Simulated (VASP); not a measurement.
# InAg3 (Pm-3m) in VASP: further runs

The runs below take InAg3 through single point, with PBEsol.

Everything below comes from runs of VASP 6.6.1. Logs are shortened: lines on timing, memory, paths and dates and some standing lists are left out, and cuts for length are marked.

## (1) The undisturbed crystal

Symmetry: Pm-3m, No. 221, cubic system. Conventional cell: a = 4.144 Å, b = 4.144 Å, c = 4.144 Å, α = 90.00°, β = 90.00°, γ = 90.00°. In (site symmetry m-3m) is surrounded by 12 Ag at 2.93 Å. Ag (site symmetry 4/mmm) is surrounded by 4 In at 2.93 Å and 8 Ag at 2.93 Å.

## (2) Single point, PBEsol (volume scaled by 1.02)

Input file INCAR:

```
SYSTEM = InAg3
ALGO = Normal ; EDIFF = 1E-7
ENCUT = 520 ; GGA = PS
ISIF = 2 ; ISMEAR = -1
LASPH = .True. ; LCHARG = .True.
LELF = .True. ; LREAL = .False.
LVHAR = .True. ; LWAVE = .False.
NBANDS = 31 ; NELM = 80
PREC = Accurate ; SIGMA = 0.05
```

Input file KPOINTS:

```
k-points
0
Gamma
  9 9 9
  0 0 0
```

Input file POSCAR:

```
InAg3
1.0
    4.1714445084      0.0000000000      0.0000000000
    0.0000000000      4.1714445084      0.0000000000
    0.0000000000      0.0000000000      4.1714445084
In Ag
1 3
Direct
    0.0000000000      0.0000000000      0.0000000000
    0.0000000000      0.5000000000      0.5000000000
    0.5000000000      0.0000000000      0.5000000000
    0.5000000000      0.5000000000      0.0000000000
```

Potentials or basis: VASP PAW PBE potentials, release 64 (In_d, Ag).

Command:

```
$ cat potpaw_PBE.64/In_d/POTCAR potpaw_PBE.64/Ag/POTCAR > POTCAR
$ mpirun -np 1 vasp_std > vasp.out
```

OUTCAR:

```text
SYSTEM = InAg3
   EDIFF = 1E-7
   ENCUT = 520
   GGA = PS
   ISIF = 2
   ISMEAR = -1
   LASPH = .True.
   LREAL = .False.
   NELM = 80
   PREC = Accurate

 ion  position               nearest neighbor table
   1  0.000  0.000  0.000-   2 2.95   3 2.95   4 2.95   2 2.95   3 2.95   2 2.95   4 2.95   2 2.95
                             3 2.95   4 2.95   3 2.95   4 2.95
   2  0.000  0.500  0.500-   1 2.95   3 2.95   4 2.95   1 2.95   4 2.95   1 2.95   3 2.95   1 2.95
                             3 2.95   4 2.95   4 2.95   3 2.95
   3  0.500  0.000  0.500-   1 2.95   2 2.95   4 2.95   1 2.95   4 2.95   2 2.95   4 2.95   4 2.95
                             1 2.95   2 2.95   1 2.95   2 2.95
   4  0.500  0.500  0.000-   1 2.95   2 2.95   3 2.95   2 2.95   3 2.95   1 2.95   3 2.95   3 2.95
                             1 2.95   2 2.95   2 2.95   1 2.95

  LATTYP: Found a simple cubic cell.
 ALAT       =     4.1714445084

  Lattice vectors:

 A1 = (   4.1714445084,   0.0000000000,   0.0000000000)
 A2 = (   0.0000000000,   4.1714445084,   0.0000000000)
 A3 = (   0.0000000000,   0.0000000000,   4.1714445084)

Analysis of symmetry for initial positions (statically):
=====================================================================
 Subroutine PRICEL returns:
 Original cell was already a primitive cell.

 Routine SETGRP: Setting up the symmetry group for a
 simple cubic supercell.

 Subroutine GETGRP returns: Found 48 space group operations
 (whereof 48 operations were pure point group operations)
 out of a pool of 48 trial point group operations.

The static configuration has the point symmetry O_h .

Analysis of symmetry for dynamics (positions and initial velocities):
=====================================================================
 Subroutine PRICEL returns:
 Original cell was already a primitive cell.

 Routine SETGRP: Setting up the symmetry group for a
 simple cubic supercell.

 Subroutine GETGRP returns: Found 48 space group operations
 (whereof 48 operations were pure point group operations)
 out of a pool of 48 trial point group operations.

The dynamic configuration has the point symmetry O_h .

 Subroutine INISYM returns: Found 48 space group operations
 (whereof 48 operations are pure point group operations),
 and found     1 'primitive' translations

----------------------------------------------------------------------------------------

                                     Primitive cell

  volume of cell :      72.5871

  direct lattice vectors                    reciprocal lattice vectors
     4.171444508  0.000000000  0.000000000     0.239725112  0.000000000  0.000000000
     0.000000000  4.171444508  0.000000000     0.000000000  0.239725112  0.000000000
     0.000000000  0.000000000  4.171444508     0.000000000  0.000000000  0.239725112

  length of vectors
     4.171444508  4.171444508  4.171444508     0.239725112  0.239725112  0.239725112

  position of ions in fractional coordinates (direct lattice)
     0.000000000  0.000000000  0.000000000
     0.000000000  0.500000000  0.500000000
     0.500000000  0.000000000  0.500000000
     0.500000000  0.500000000  0.000000000

  ion indices of the primitive-cell ions
   primitive index   ion index
                 1           1
                 2           2
                 3           3
                 4           4

----------------------------------------------------------------------------------------

 KPOINTS: k-points

Automatic generation of k-mesh.
 Grid dimensions read from file:
 generate k-points for:    9    9    9

 Generating k-lattice:

  Cartesian coordinates                     Fractional coordinates (reciprocal lattice)
     0.026636124  0.000000000  0.000000000     0.111111111  0.000000000  0.000000000
     0.000000000  0.026636124  0.000000000     0.000000000  0.111111111  0.000000000
     0.000000000  0.000000000  0.026636124     0.000000000  0.000000000  0.111111111

  Length of vectors
     0.026636124  0.026636124  0.026636124

  Shift w.r.t. Gamma in fractional coordinates (k-lattice)
     0.000000000  0.000000000  0.000000000

 Subroutine IBZKPT returns following result:
 ===========================================

 Found     35 irreducible k-points:

 Following reciprocal coordinates:
            Coordinates               Weight
  0.000000  0.000000  0.000000      1.000000
  0.111111  0.000000  0.000000      6.000000
  0.222222  0.000000  0.000000      6.000000
  0.333333  0.000000  0.000000      6.000000
  0.444444  0.000000  0.000000      6.000000
  0.111111  0.111111  0.000000     12.000000
[... 16 lines left out ...]
  0.333333  0.333333  0.111111     24.000000
  0.444444  0.333333  0.111111     48.000000
 [... further k-points ...]
   k-points           NKPTS =     35   k-points in BZ     NKDIM =     35   number of bands    NBANDS=     31
   number of dos      NEDOS =    301   number of ions     NIONS =      4
   total plane-waves  NPLWV =  32768
   dimension x,y,z NGX =    32 NGY =   32 NGZ =   32
   dimension x,y,z NGXF=    64 NGYF=   64 NGZF=   64
   ions per type =               1   3
   NGX,Y,Z   is equivalent  to a cutoff of  12.75, 12.75, 12.75 a.u.
   NGXF,Y,Z  is equivalent  to a cutoff of  25.51, 25.51, 25.51 a.u.
 SYSTEM =  InAg3
   PREC   = accura    normal or accurate (medium, high low for compatibility)
   ISTART =      0    job   : 0-new  1-cont  2-samecut
   ICHARG =      2    charge: 1-file 2-atom 10-const
   ISPIN  =      1    spin polarized calculation?
   LNONCOLLINEAR =      F non collinear calculations
   LSORBIT =      F    spin-orbit coupling
   LASPH  =      T    aspherical Exc in radial PAW
   ENCUT  =  520.0 eV  38.22 Ry    6.18 a.u.   7.76  7.76  7.76*2*pi/ulx,y,z
   NELM   =     80;   NELMIN=  2; NELMDL= -5     # of ELM steps
   EDIFF  = 0.1E-06   stopping-criterion for ELM
   LREAL  =      F    real-space projection
   EDIFFG = 0.1E-05   stopping-criterion for IOM
   NSW    =      0    number of steps for IOM
   IBRION =     -1    ionic relax: 0-MD 1-quasi-New 2-CG
   NFREE  =      0    steps in history (QN), initial steepest desc. (CG)
   ISIF   =      2    stress and relaxation
   ISYM   =      2    0-nonsym 1-usesym 2-fastsym
   POTIM  = 0.5000    time-step for ionic-motion
   TEBEG  =    0.0;   TEEND  =   0.0 temperature during run
   PSTRESS=    0.0 pullay stress
   NELECT =      46.0000    total number of electrons
   NUPDOWN=      -1.0000    fix difference up-down
   EMIN   =  10.00;   EMAX   =-10.00  energy-range for DOS
   EFERMI =   0.00;   METHOD = LEGACY
   ISMEAR =    -1;   SIGMA  =   0.05  broadening in eV -4-tet -1-fermi 0-gaus
   EFERMI_NEDOS =   21; number of points for ismear=-14 and -15
   IALGO  =     38    algorithm
   IMIX   =      4    mixing-type and parameters
     AMIX     =   0.40;   BMIX     =  1.00
     AMIX_MAG =   1.60;   BMIX_MAG =  1.00
  volume/ion in A,a.u.               =      18.15       122.46
  Fermi-wavevector in a.u.,A,eV,Ry     =   1.406180  2.657295 26.903381  1.977343
  Thomas-Fermi vector in A             =   2.528567
   LORBIT       =      0    0 simple, 1 ext, 2 COOP (PROOUT), +10 PAW based schemes
   GGA     = PS    functional components
   LHFCALC =     F    Hartree Fock is set to
   AEXX    =    0.0000 exact exchange contribution
   IVDW    =     0    specifies the selected vdW correction
   LEPSILON=     F    determine dielectric tensor
   LRPA    =     F    only Hartree local field effects (RPA)
 non-spin polarized calculation
  energy-cutoff  :      520.00
  volume of cell :       72.59
 maximum number of plane-waves:      1967
 NGX is ok and might be reduce to    32
   NGX = 15   NGY = 15   NGZ = 15

 number of electron      46.0000029 magnetization

 Free energy of the ion-electron system (eV)
  ---------------------------------------------------
  ext. energy  EPLUGINS =         0.00000000
  ---------------------------------------------------
  free energy    TOTEN  =       -13.11519395 eV

  energy without entropy =      -13.09628231  energy(sigma->0) =      -13.10573813

 E-fermi :   8.9542     XC(G=0): -12.1238

 val. band max:        8.9519670319   @ k =   0.2222   0.1111   0.1111
 cond. band min:       8.9608055026   @ k =   0.1111   0.0000   0.0000
 fundamental gap:      0.0088384707
 Fermi energy:         8.9542326852

 k-point     1 :       0.0000    0.0000    0.0000
  band No.  band energies     occupation
      1      -5.7821      2.00000
      2      -5.7821      2.00000
      3      -5.7471      2.00000
      4      -5.7471      2.00000
      5      -5.7471      2.00000
      6      -0.4118      2.00000
[... 23 lines left out ...]
     30      16.9512      0.00000
     31      18.1018      0.00000

 k-point     2 :       0.1111    0.0000    0.0000
  band No.  band energies     occupation
      1      -5.7793      2.00000
      2      -5.7729      2.00000
      3      -5.7463      2.00000
      4      -5.7450      2.00000
      5      -5.7450      2.00000
      6      -0.2960      2.00000
[... 23 lines left out ...]
     30      16.7723      0.00000
     31      17.6053      0.00000

 k-point     3 :       0.2222    0.0000    0.0000
  band No.  band energies     occupation
      1      -5.7723      2.00000
      2      -5.7497      2.00000
      3      -5.7443      2.00000
      4      -5.7398      2.00000
      5      -5.7398      2.00000
      6       0.0446      2.00000
[... 23 lines left out ...]
     30      16.4736      0.00000
     31      16.6104      0.00000

 k-point     4 :       0.3333    0.0000    0.0000
  band No.  band energies     occupation
      1      -5.7643      2.00000
      2      -5.7420      2.00000
      3      -5.7338      2.00000
      4      -5.7338      2.00000
      5      -5.7233      2.00000
      6       0.5795      2.00000
[... 23 lines left out ...]
     30      15.6366      0.00000
     31      18.5508      0.00000

 k-point     5 :       0.4444    0.0000    0.0000
  band No.  band energies     occupation
      1      -5.7591      2.00000
      2      -5.7406      2.00000
      3      -5.7299      2.00000
      4      -5.7299      2.00000
      5      -5.7059      2.00000
      6       1.1847      2.00000
[... 23 lines left out ...]
     30      15.1267      0.00000
     31      20.3556      0.00000
[... 542 lines left out ...]
     30      17.5845      0.00000
     31      18.6366      0.00000

 k-point    22 :       0.4444    0.2222    0.1111
  band No.  band energies     occupation
      1      -5.7489      2.00000
      2      -5.7383      2.00000
      3      -5.7362      2.00000
      4      -5.7333      2.00000
      5      -5.6893      2.00000
      6       1.4794      2.00000
[... 23 lines left out ...]
     30      17.3715      0.00000
     31      18.0154      0.00000

 k-point    23 :       0.3333    0.3333    0.1111
  band No.  band energies     occupation
      1      -5.7581      2.00000
      2      -5.7377      2.00000
      3      -5.7365      2.00000
      4      -5.7271      2.00000
      5      -5.6875      2.00000
      6       1.3814      2.00000
[... 23 lines left out ...]
     30      18.0733      0.00000
     31      18.0925      0.00000

 k-point    24 :       0.4444    0.3333    0.1111
  band No.  band energies     occupation
      1      -5.7633      2.00000
      2      -5.7365      2.00000
      3      -5.7349      2.00000
      4      -5.7253      2.00000
      5      -5.6744      2.00000
      6       1.6687      2.00000
[... 23 lines left out ...]
     30      17.3568      0.00000
     31      18.7438      0.00000

 [... further k-points ...]
[... 5 lines left out ...]
  --------------------------------------------------------------------------------------
  -------------------------------------------------------------------------------------
  Total       -1.0213009     -1.0213009     -1.0213009      0.0000000     -0.0000000      0.0000000
  in kB      -22.5426450    -22.5426450    -22.5426450      0.0000000     -0.0000000      0.0000000
  external PRESSURE =     -22.5426450 kB  Pullay stress =       0.0000000 kB

 VOLUME and BASIS-vectors are now :
 -----------------------------------------------------------------------------
  energy-cutoff  :      520.00
  volume of cell :       72.59
      direct lattice vectors                 reciprocal lattice vectors
     4.171444508  0.000000000  0.000000000     0.239725112  0.000000000  0.000000000
     0.000000000  4.171444508  0.000000000     0.000000000  0.239725112  0.000000000
     0.000000000  0.000000000  4.171444508     0.000000000  0.000000000  0.239725112

 POSITION                                       TOTAL-FORCE (eV/Angst)
 -----------------------------------------------------------------------------------
      0.00000      0.00000      0.00000         0.000000      0.000000      0.000000
      0.00000      2.08572      2.08572         0.000000      0.000000      0.000000
      2.08572      0.00000      2.08572         0.000000      0.000000      0.000000
      2.08572      2.08572      0.00000         0.000000      0.000000      0.000000
 -----------------------------------------------------------------------------------
    total drift:                                0.000000     -0.000000     -0.000000

  FREE ENERGIE OF THE ION-ELECTRON SYSTEM (eV)
  ---------------------------------------------------
  free  energy   TOTEN  =       -13.1151939501 eV

  energy  without entropy=      -13.0962823086  energy(sigma->0) =      -13.10573813
```

It took 38 s on 1 thread of AMD EPYC 9R14 (Zen 4), shared host; peak memory 0.19 GiB.

Results:

```
Free energy            : -13.1152 eV
Pressure               : -2.3 GPa
Band gap on the k mesh : none (metal or under the smearing width)
```

Caveat: the PAW data sets were made with another functional, which shifts forces and pressure a little.

## (3) Single point, PBEsol (volume scaled by 1.06)

Input file INCAR:

```
  PREC = Accurate
  ENCUT = 520
  EDIFF = 1E-7
  ISMEAR = -1
  SIGMA = 0.05
  LREAL = F
  LASPH = T
  NELM = 60
  ALGO = Normal
  ISIF = 2
  LWAVE = F
  LCHARG = F
  GGA = PS
  NBANDS = 31
```

Input file KPOINTS:

```
Automatic mesh
0
Gamma
  9 9 9
```

Input file POSCAR:

```
InAg3
1.0
    4.2252755361      0.0000000000      0.0000000000
    0.0000000000      4.2252755361      0.0000000000
    0.0000000000      0.0000000000      4.2252755361
In Ag
1 3
Direct
    0.0000000000      0.0000000000      0.0000000000
    0.0000000000      0.5000000000      0.5000000000
    0.5000000000      0.0000000000      0.5000000000
    0.5000000000      0.5000000000      0.0000000000
```

Potentials or basis: VASP PAW PBE potentials, release 64 (In_d, Ag).

Command:

```
$ cat potpaw_PBE.64/In_d/POTCAR potpaw_PBE.64/Ag/POTCAR > POTCAR
$ mpirun -np 1 vasp_std > vasp.out
```

Wall time 36 s (1 thread of AMD EPYC 9R14 (Zen 4), shared host); peak memory 0.19 GiB.

It converged, with:

* Free energy: -13.0482 eV
* Pressure: -5.3 GPa
* Band gap on the k mesh: none (metal or under the smearing width)

Levels at points of the mesh, in eV from the Fermi level:
| k point | band 19 | band 20 | band 21 | band 22 | band 23 | band 24 | band 25 | band 26 | band 27 | band 28 |
| --- | --- | --- | --- | --- | --- | --- | --- | --- | --- | --- |
| (0.00, 0.00, 0.00) | -3.30 | -3.30 | -3.30 | -0.21 | -0.21 | -0.21 | 2.60 | 4.40 | 4.40 | 7.84 |

Caveat: the PAW data sets were made with another functional, which shifts forces and pressure a little.

(Part 1 of 2 ends here.)
